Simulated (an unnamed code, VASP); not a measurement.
# Ga2O3 (C2/m): VASP beside the unnamed code

One calculation is typed for both programs; each brings its own data sets. How far apart do they land? The cell is taken from a series of runs on this material, whose earlier steps may have relaxed, scaled, displaced or heated it; both programs get it as it stands.

Main program and level: unnamed code; plane waves, with VASP 6.6.1 beside it; PBE0 form with 20 % exact exchange.

### Step 1. Set-up

The cell holds 60 atoms: 24 Ga and 36 O. Cell: a = 12.278 Å, b = 9.142 Å, c = 5.810 Å, α = 90.0°, β = 103.7°, γ = 90.0°.

### Step 2. VASP: single point, PBE0 form with 20 % exact exchange

With cell and atoms fixed, the geometry can't cause a difference; cores, projectors, grids and the points listed under the comparison can.

Lines of VASP's logs that name or quote its potential files are left out.

The run reads the wave functions of an earlier VASP run, which isn't shown here.

INCAR reads:

```
SYSTEM = Ga2O3
PREC = Accurate
ENCUT = 520
EDIFF = 1E-06
NELM = 100
ISMEAR = 0
SIGMA = 0.01
LREAL = Auto
ALGO = Normal
LHFCALC = .TRUE.
AEXX = 0.2
GGA = PE
LASPH = .TRUE.
NBANDS = 306
PRECFOCK = Fast
LORBIT = 11
LWAVE = .FALSE.
LCHARG = .FALSE.
ISIF = 2
```

POSCAR reads:

```
Ga2O3
1.0
   12.2779582000      0.0000000000      0.0078688700
    0.0000000000      9.1418946000      0.0000000000
   -1.3802268800      0.0000000000      5.6439576100
Ga O
24 36
Direct
    0.3412800000      0.0000000000      0.6854400000
    0.8412800000      0.1666700000      0.6854400000
    0.1587200000      0.1666700000      0.3145600000
    0.6587200000      0.0000000000      0.3145600000
    0.4094900000      0.1666700000      0.2046000000
    0.9094900000      0.0000000000      0.2046000000
    0.0905100000      0.0000000000      0.7954000000
    0.5905100000      0.1666700000      0.7954000000
    0.3412800000      0.3333300000      0.6854400000
    0.8412800000      0.5000000000      0.6854400000
    0.1587200000      0.5000000000      0.3145600000
    0.6587200000      0.3333300000      0.3145600000
    0.4094900000      0.5000000000      0.2046000000
    0.9094900000      0.3333300000      0.2046000000
    0.0905100000      0.3333300000      0.7954000000
    0.5905100000      0.5000000000      0.7954000000
    0.3412800000      0.6666700000      0.6854400000
    0.8412800000      0.8333300000      0.6854400000
    0.1587200000      0.8333300000      0.3145600000
    0.6587200000      0.6666700000      0.3145600000
    0.4094900000      0.8333300000      0.2046000000
    0.9094900000      0.6666700000      0.2046000000
    0.0905100000      0.6666700000      0.7954000000
    0.5905100000      0.8333300000      0.7954000000
    0.0037900000      0.1666700000      0.7440800000
    0.5037900000      0.0000000000      0.7440800000
    0.4962100000      0.0000000000      0.2559200000
    0.9962100000      0.1666700000      0.2559200000
    0.3267900000      0.1666700000      0.4372400000
    0.8267900000      0.0000000000      0.4372400000
    0.1732100000      0.0000000000      0.5627600000
    0.6732100000      0.1666700000      0.5627600000
    0.1652700000      0.0000000000      0.1095300000
    0.6652700000      0.1666700000      0.1095300000
    0.3347300000      0.1666700000      0.8904700000
    0.8347300000      0.0000000000      0.8904700000
    0.0037900000      0.5000000000      0.7440800000
    0.5037900000      0.3333300000      0.7440800000
    0.4962100000      0.3333300000      0.2559200000
    0.9962100000      0.5000000000      0.2559200000
    0.3267900000      0.5000000000      0.4372400000
    0.8267900000      0.3333300000      0.4372400000
    0.1732100000      0.3333300000      0.5627600000
    0.6732100000      0.5000000000      0.5627600000
    0.1652700000      0.3333300000      0.1095300000
    0.6652700000      0.5000000000      0.1095300000
    0.3347300000      0.5000000000      0.8904700000
    0.8347300000      0.3333300000      0.8904700000
    0.0037900000      0.8333300000      0.7440800000
    0.5037900000      0.6666700000      0.7440800000
    0.4962100000      0.6666700000      0.2559200000
    0.9962100000      0.8333300000      0.2559200000
    0.3267900000      0.8333300000      0.4372400000
    0.8267900000      0.6666700000      0.4372400000
    0.1732100000      0.6666700000      0.5627600000
    0.6732100000      0.8333300000      0.5627600000
    0.1652700000      0.6666700000      0.1095300000
    0.6652700000      0.8333300000      0.1095300000
    0.3347300000      0.8333300000      0.8904700000
    0.8347300000      0.6666700000      0.8904700000
```

KPOINTS reads:

```
Automatic mesh
0
Gamma
1 1 2
0 0 0
```

PAW data sets: Ga_d and O (PBE family, release 64).

Run with:

```bash
$ export OMP_NUM_THREADS=4
$ mpirun -np 1 vasp_std
```

Numbers of over 12 decimals in the logs are rounded to 6 here.

What it wrote:

```text
[banner, memory and clock lines left out]
running    1 mpi-ranks, on    1 nodes
[...]
Offloading initialized ...    1 GPUs detected
[...]
LDA part: xc-table for (Slater+PW92), standard interpolation
 found WAVECAR, reading the header
 POSCAR, INCAR and KPOINTS ok, starting setup
[...]
reading WAVECAR
 the WAVECAR file was read successfully
 initial charge from wavefunction
 entering main loop
       N       E                     dE             d eps       ncg     rms          rms(c)
DAV:   1    -0.453600392644E+03   -0.45360E+03   -0.96864E+00  1712   0.214E+01    0.217E+00
DAV:   2    -0.453765675832E+03   -0.16528E+00   -0.20999E+00  1560   0.559E+00    0.148E+00
DAV:   3    -0.453758543453E+03    0.71324E-02   -0.32356E-01  1680   0.173E+00    0.999E-01
DAV:   4    -0.453749496145E+03    0.90473E-02   -0.30251E-02  1576   0.580E-01    0.618E-01
[...]
DAV:  12    -0.453744308377E+03    0.24902E-05   -0.31516E-06   936   0.139E-02    0.825E-03
DAV:  13    -0.453744307190E+03    0.11868E-05   -0.16885E-06   744   0.892E-03    0.485E-03
DAV:  14    -0.453744306649E+03    0.54087E-06   -0.10301E-06   744   0.606E-03
   1 F= -.45374431E+03 E0= -.45374431E+03  d E =-.107576E-11
```

Parts of OUTCAR (step 2):

```text
  Total        0.6012032      5.6437726      3.1100493      0.0000000      0.0000000     -0.7740818
  in kB        1.5202593     14.2713786      7.8643655      0.0000000      0.0000000     -1.9574166
  external PRESSURE =       7.8853345 kB  Pullay stress =       0.0000000 kB

 POSITION                                       TOTAL-FORCE (eV/Angst)
 -----------------------------------------------------------------------------------
      3.24416      0.00000      3.87128        -0.026866     -0.000000      0.019984
      9.38314      1.52368      3.87521        -0.028258     -0.002432      0.019029
      1.51459      1.52368      1.77661         0.028258     -0.002432     -0.019029
      7.65357      0.00000      1.78055         0.026866     -0.000000     -0.019984
      4.74531      1.52368      1.15798        -0.040486     -0.004031      0.001896
     10.88429      0.00000      1.16191        -0.037908     -0.000000      0.004660
      0.01345      0.00000      4.48992         0.037908     -0.000000     -0.004660
      6.15242      1.52368      4.49385         0.040486     -0.004031     -0.001896
      3.24416      3.04727      3.87128        -0.028258      0.002432      0.019029
      9.38314      4.57095      3.87521        -0.026866     -0.000000      0.019984
      1.51459      4.57095      1.77661         0.026866     -0.000000     -0.019984
      7.65357      3.04727      1.78055         0.028258      0.002432     -0.019029
      4.74531      4.57095      1.15798        -0.037908     -0.000000      0.004660
     10.88429      3.04727      1.16191        -0.040486      0.004031      0.001896
[...]
-----------------------------------------------------------------------------------
    total drift:                               -0.000147      0.000030     -0.000055

  FREE ENERGIE OF THE ION-ELECTRON SYSTEM (eV)
  ---------------------------------------------------
  free  energy   TOTEN  =      -453.7443066494 eV

  energy  without entropy=     -453.7443066494  energy(sigma->0) =     -453.74430665

[... 2 further parts left out ...]
```

The run ends at a pressure of 0.79 GPa, with forces up to 0.15 eV/Å.

(Continued in part 2 of 2.)

[Lines on the potential files, build, host, timing and source positions are cut from VASP's logs without a mark.]

[Logs are printed without paths, hosts, clocks, repeated set-up lines and the standing remarks that a program may print on its own settings, such as how far it seeks lower states.]

[Hosts, paths, dates, database ids (printed as entryN), source tags and the programs' standing remarks are cut or masked in the printed files.]

[VASP runs that did not converge can be left out without a line of their own.]
